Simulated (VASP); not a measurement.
# Sn3Bi (I4/mmm) in VASP: single point with r2SCAN

Aim: the single point of Sn3Bi with r2SCAN.

All numbers are computed with VASP 6.6.1; they aren't measurements. Logs are shortened: lines on timing, memory, paths and dates and some standing lists are left out, and cuts for length are marked.

## Step 1: The cell of the first run

The structure is tetragonal, space group I4/mmm (No. 139). The conventional cell has a = 4.703 Å, b = 4.703 Å, c = 10.566 Å, α = 90.00°, β = 90.00°, γ = 90.00°. Within 4.4 Å of Sn (site symmetry 4/mmm) lie 4 Bi at 3.33 Å and 8 Sn at 3.54 Å. Within 4.4 Å of Sn (site symmetry -4m2) lie 8 Sn at 3.33 to 3.54 Å and 4 Bi at 3.54 Å. Bi (site symmetry 4/mmm) has 12 Sn at 3.33 to 3.54 Å within 4.4 Å.

## Step 2: Single point, r2SCAN

POSCAR

```
Sn3Bi
1.0
   -2.3512520000      2.3512520000      5.2830860000
    2.3512520000     -2.3512520000      5.2830860000
    2.3512520000      2.3512520000     -5.2830860000
Sn Bi
3 1
Direct
    0.5000000000      0.5000000000      0.0000000000
    0.2500000000      0.7500000000      0.5000000000
    0.7500000000      0.2500000000      0.5000000000
    0.0000000000      0.0000000000      0.0000000000
```

INCAR.step1

```
PREC     = Accurate       # precision mode
ENCUT    = 550            # plane-wave cutoff, eV
ISMEAR   = 0              # smearing method
SIGMA    = 0.1            # smearing width, eV
LREAL    = False          # projectors in reciprocal space
LASPH    = True           # aspherical terms in the spheres
NELM     = 120            # most SCF steps
NBANDS   = 36             # bands
GGA      = PE             # functional
ALGO     = Normal         # electronic algorithm
EDIFF    = 1E-5           # SCF threshold, eV
LWAVE    = True           # write WAVECAR
LCHARG   = False          # write CHGCAR
GGA_COMPAT= False
```

INCAR.step2

```
PREC     = Accurate       # precision mode
ENCUT    = 550            # plane-wave cutoff, eV
EDIFF    = 1E-6           # SCF threshold, eV
ISMEAR   = 0              # smearing method
SIGMA    = 0.1            # smearing width, eV
LREAL    = False          # projectors in reciprocal space
LASPH    = True           # aspherical terms in the spheres
NELM     = 120            # most SCF steps
ALGO     = Normal         # electronic algorithm
ISIF     = 2              # what is computed and relaxed
LWAVE    = False          # write WAVECAR
LCHARG   = False          # write CHGCAR
METAGGA  = R2SCAN         # meta-GGA
LMIXTAU  = True         
NBANDS   = 36             # bands
ISTART   = 1            
GGA_COMPAT= False
```

KPOINTS

```
Automatic mesh
0
Gamma
  6 6 6
```

Potentials or basis: VASP PAW PBE potentials, release 64 (Sn_d, Bi_d).

On the command line:

```
> cat potpaw_PBE.64/Sn_d/POTCAR potpaw_PBE.64/Bi_d/POTCAR > POTCAR
> cp INCAR.step1 INCAR
> mpirun -np 1 vasp_std > vasp.out
> cp INCAR.step2 INCAR
> mpirun -np 1 vasp_std > vasp.out
```

OUTCAR:

```text
PREC = Accurate
   ENCUT = 550
   EDIFF = 1E-6
   ISMEAR = 0
   LREAL = False
   LASPH = True
   NELM = 120
   ISIF = 2
   METAGGA = R2SCAN
   ISTART = 1

 ion  position               nearest neighbor table
   1  0.500  0.500  0.000-   4 3.33   4 3.33   4 3.33   4 3.33   2 3.54   2 3.54   3 3.54   3 3.54
                             3 3.54   2 3.54   3 3.54   2 3.54
   2  0.250  0.750  0.500-   3 3.33   3 3.33   3 3.33   3 3.33   4 3.54   4 3.54   1 3.54   1 3.54
                             4 3.54   1 3.54   4 3.54   1 3.54
   3  0.750  0.250  0.500-   2 3.33   2 3.33   2 3.33   2 3.33   1 3.54   1 3.54   4 3.54   4 3.54
                             4 3.54   1 3.54   4 3.54   1 3.54
   4  0.000  0.000  0.000-   1 3.33   1 3.33   1 3.33   1 3.33   3 3.54   3 3.54   2 3.54   2 3.54
                             3 3.54   2 3.54   3 3.54   2 3.54

  LATTYP: Found a body centered tetragonal cell.
 ALAT       =     4.7025040000
 C/A-ratio  =     2.2469246172

  Lattice vectors:

 A1 = (  -2.3512520000,   2.3512520000,   5.2830860000)
 A2 = (   2.3512520000,  -2.3512520000,   5.2830860000)
 A3 = (   2.3512520000,   2.3512520000,  -5.2830860000)

Analysis of symmetry for initial positions (statically):
=====================================================================
 Subroutine PRICEL returns:
 Original cell was already a primitive cell.

 Routine SETGRP: Setting up the symmetry group for a
 body centered tetragonal supercell.

 Subroutine GETGRP returns: Found 16 space group operations
 (whereof 16 operations were pure point group operations)
 out of a pool of 16 trial point group operations.

The static configuration has the point symmetry D_4h.

Analysis of symmetry for dynamics (positions and initial velocities):
=====================================================================
 Subroutine PRICEL returns:
 Original cell was already a primitive cell.

 Routine SETGRP: Setting up the symmetry group for a
 body centered tetragonal supercell.

 Subroutine GETGRP returns: Found 16 space group operations
 (whereof 16 operations were pure point group operations)
 out of a pool of 16 trial point group operations.

The dynamic configuration has the point symmetry D_4h.

 Subroutine INISYM returns: Found 16 space group operations
 (whereof 16 operations are pure point group operations),
 and found     1 'primitive' translations

----------------------------------------------------------------------------------------

                                     Primitive cell

  volume of cell :     116.8278

  direct lattice vectors                    reciprocal lattice vectors
    -2.351252000  2.351252000  5.283086000     0.000000000  0.212652663  0.094641655
     2.351252000 -2.351252000  5.283086000     0.212652663  0.000000000  0.094641655
     2.351252000  2.351252000 -5.283086000     0.212652663  0.212652663  0.000000000

  length of vectors
     6.242416969  6.242416969  6.242416969     0.232762106  0.232762106  0.300736281

  position of ions in fractional coordinates (direct lattice)
     0.500000000  0.500000000  0.000000000
     0.250000000  0.750000000  0.500000000
     0.750000000  0.250000000  0.500000000
     0.000000000  0.000000000  0.000000000

  ion indices of the primitive-cell ions
   primitive index   ion index
                 1           1
                 2           2
                 3           3
                 4           4

----------------------------------------------------------------------------------------

 KPOINTS: Automatic mesh

Automatic generation of k-mesh.
 Grid dimensions read from file:
 generate k-points for:    6    6    6

 Generating k-lattice:

  Cartesian coordinates                     Fractional coordinates (reciprocal lattice)
     0.000000000  0.035442111  0.015773609     0.166666667 -0.000000000  0.000000000
     0.035442111  0.000000000  0.015773609    -0.000000000  0.166666667  0.000000000
     0.035442111  0.035442111  0.000000000     0.000000000  0.000000000  0.166666667

  Length of vectors
     0.038793684  0.038793684  0.050122713

  Shift w.r.t. Gamma in fractional coordinates (k-lattice)
     0.000000000  0.000000000  0.000000000

 Subroutine IBZKPT returns following result:
 ===========================================

 Found     30 irreducible k-points:

 Following reciprocal coordinates:
            Coordinates               Weight
  0.000000  0.000000  0.000000      1.000000
  0.166667 -0.000000  0.000000      8.000000
  0.333333 -0.000000  0.000000      8.000000
  0.500000 -0.000000  0.000000      4.000000
  0.166667  0.166667  0.000000      8.000000
  0.333333  0.166667  0.000000     16.000000
[... 16 lines left out ...]
 -0.333333 -0.333333  0.166667      8.000000
 -0.166667 -0.333333  0.166667      8.000000
 [... further k-points ...]
   k-points           NKPTS =     30   k-points in BZ     NKDIM =     30   number of bands    NBANDS=     36
   number of dos      NEDOS =    301   number of ions     NIONS =      4
   total plane-waves  NPLWV = 110592
   dimension x,y,z NGX =    48 NGY =   48 NGZ =   48
   dimension x,y,z NGXF=    96 NGYF=   96 NGZF=   96
   ions per type =               3   1
   NGX,Y,Z   is equivalent  to a cutoff of  12.78, 12.78, 12.78 a.u.
   NGXF,Y,Z  is equivalent  to a cutoff of  25.57, 25.57, 25.57 a.u.
 SYSTEM =  unknown system
   PREC   = accura    normal or accurate (medium, high low for compatibility)
   ISTART =      1    job   : 0-new  1-cont  2-samecut
   ICHARG =      0    charge: 1-file 2-atom 10-const
   ISPIN  =      1    spin polarized calculation?
   LNONCOLLINEAR =      F non collinear calculations
   LSORBIT =      F    spin-orbit coupling
   LASPH  =      T    aspherical Exc in radial PAW
   ENCUT  =  550.0 eV  40.42 Ry    6.36 a.u.  11.94 11.94 11.94*2*pi/ulx,y,z
   NELM   =    120;   NELMIN=  2; NELMDL=  0     # of ELM steps
   EDIFF  = 0.1E-05   stopping-criterion for ELM
   LREAL  =      F    real-space projection
   EDIFFG = 0.1E-04   stopping-criterion for IOM
   NSW    =      0    number of steps for IOM
   IBRION =     -1    ionic relax: 0-MD 1-quasi-New 2-CG
   NFREE  =      0    steps in history (QN), initial steepest desc. (CG)
   ISIF   =      2    stress and relaxation
   ISYM   =      2    0-nonsym 1-usesym 2-fastsym
   POTIM  = 0.5000    time-step for ionic-motion
   TEBEG  =    0.0;   TEEND  =   0.0 temperature during run
   PSTRESS=    0.0 pullay stress
   NELECT =      57.0000    total number of electrons
   NUPDOWN=      -1.0000    fix difference up-down
   EMIN   =  10.00;   EMAX   =-10.00  energy-range for DOS
   EFERMI =   0.00;   METHOD = LEGACY
   ISMEAR =     0;   SIGMA  =   0.10  broadening in eV -4-tet -1-fermi 0-gaus
   EFERMI_NEDOS =   21; number of points for ismear=-14 and -15
   IALGO  =     38    algorithm
   IMIX   =      4    mixing-type and parameters
     AMIX     =   0.40;   BMIX     =  1.00
     AMIX_MAG =   1.60;   BMIX_MAG =  1.00
  volume/ion in A,a.u.               =      29.21       197.10
  Fermi-wavevector in a.u.,A,eV,Ry     =   1.288797  2.435473 22.599238  1.660997
  Thomas-Fermi vector in A             =   2.420729
   LORBIT       =      0    0 simple, 1 ext, 2 COOP (PROOUT), +10 PAW based schemes
   METAGGA = R2SCAN    functional components
   LHFCALC =     F    Hartree Fock is set to
   AEXX    =    0.0000 exact exchange contribution
   IVDW    =     0    specifies the selected vdW correction
   LEPSILON=     F    determine dielectric tensor
   LRPA    =     F    only Hartree local field effects (RPA)
 non-spin polarized calculation
 Gauss-broadening in eV      SIGMA  =   0.10
  energy-cutoff  :      550.00
  volume of cell :      116.83
 maximum number of plane-waves:      3448
   NGX = 23   NGY = 23   NGZ = 23

 number of electron      57.0000005 magnetization

 Free energy of the ion-electron system (eV)
  ---------------------------------------------------
  ext. energy  EPLUGINS =         0.00000000
  ---------------------------------------------------
  free energy    TOTEN  =      -131.72023742 eV

  energy without entropy =     -131.70533149  energy(sigma->0) =     -131.71278445

 E-fermi :   7.6361     XC(G=0): -11.0236

 val. band max:        7.6360610457   @ k =  -0.1667   0.1667   0.1667
 cond. band min:       7.6628208018   @ k =  -0.1667   0.5000   0.1667
 fundamental gap:      0.0267597561
 Fermi energy:         7.6361443205

 k-point     1 :       0.0000    0.0000    0.0000
  band No.  band energies     occupation
      1     -15.9746      2.00000
      2     -15.9719      2.00000
      3     -15.9634      2.00000
      4     -15.9634      2.00000
      5     -15.9547      2.00000
      6     -14.7821      2.00000
[... 28 lines left out ...]
     35      14.2758      0.00000
     36      14.5697      0.00000

 k-point     2 :       0.1667   -0.0000    0.0000
  band No.  band energies     occupation
      1     -15.9735      2.00000
      2     -15.9683      2.00000
      3     -15.9638      2.00000
      4     -15.9635      2.00000
      5     -15.9528      2.00000
      6     -14.7650      2.00000
[... 28 lines left out ...]
     35      13.5216      0.00000
     36      14.3765      0.00000

 k-point     3 :       0.3333   -0.0000    0.0000
  band No.  band energies     occupation
      1     -15.9716      2.00000
      2     -15.9644      2.00000
      3     -15.9637      2.00000
      4     -15.9609      2.00000
      5     -15.9486      2.00000
      6     -14.7178      2.00000
[... 28 lines left out ...]
     35      11.3667      0.00000
     36      13.7059      0.00000
[... 742 lines left out ...]
 k-point    23 :      -0.3333   -0.3333    0.1667
  band No.  band energies     occupation
      1     -15.9739      2.00000
      2     -15.9652      2.00000
      3     -15.9652      2.00000
      4     -15.9647      2.00000
      5     -15.9518      2.00000
      6     -14.7567      2.00000
[... 28 lines left out ...]
     35      12.4909      0.00000
     36      13.3795      0.00000

 k-point    24 :      -0.1667   -0.3333    0.1667
  band No.  band energies     occupation
      1     -15.9737      2.00000
      2     -15.9681      2.00000
      3     -15.9647      2.00000
      4     -15.9644      2.00000
      5     -15.9534      2.00000
      6     -14.7648      2.00000
[... 28 lines left out ...]
     35      12.4790      0.00000
     36      13.3650      0.00000

 [... further k-points ...]

------------------------ aborting loop because EDIFF is reached ----------------------------------------

  FORCE on cell =-STRESS in cart. coord.  units (eV):
  Direction    XX          YY          ZZ          XY          YZ          ZX
  --------------------------------------------------------------------------------------
  -------------------------------------------------------------------------------------
  Total       -0.8581002     -0.8581002     -0.6517362      0.0000000      0.0000000      0.0000000
  in kB      -11.7679974    -11.7679974     -8.9379191      0.0000000      0.0000000      0.0000000
  external PRESSURE =     -10.8246380 kB  Pullay stress =       0.0000000 kB

 VOLUME and BASIS-vectors are now :
 -----------------------------------------------------------------------------
  energy-cutoff  :      550.00
  volume of cell :      116.83
      direct lattice vectors                 reciprocal lattice vectors
    -2.351252000  2.351252000  5.283086000     0.000000000  0.212652663  0.094641655
     2.351252000 -2.351252000  5.283086000     0.212652663  0.000000000  0.094641655
     2.351252000  2.351252000 -5.283086000     0.212652663  0.212652663  0.000000000

 POSITION                                       TOTAL-FORCE (eV/Angst)
 -----------------------------------------------------------------------------------
      0.00000      0.00000      5.28309        -0.000000     -0.000000     -0.000000
      2.35125      0.00000      2.64154         0.000000     -0.000000     -0.000000
      0.00000      2.35125      2.64154        -0.000000      0.000000      0.000000
      0.00000      0.00000      0.00000        -0.000000     -0.000000     -0.000000
 -----------------------------------------------------------------------------------
    total drift:                                0.000000     -0.000000      0.000000

  FREE ENERGIE OF THE ION-ELECTRON SYSTEM (eV)
  ---------------------------------------------------
  free  energy   TOTEN  =      -131.7202374164 eV

  energy  without entropy=     -131.7053314866  energy(sigma->0) =     -131.71278445
```

It took 15 min on 1 thread of Intel Xeon 8259CL, shared host; peak memory 0.42 GiB.

What came out:

| Quantity | Value |
| --- | --- |
| Free energy | -131.7202 eV |
| Pressure | -1.1 GPa |
| Band gap on the k mesh | zero (an odd number of electrons rules out a gap without spin polarisation) |

Caveat: the PAW data sets were made with another functional, which shifts forces and pressure a little; spin-orbit coupling is left out, which moves the levels of the heavy elements.

The gap in the log of VASP goes by the Fermi energy; the results here count the filled bands.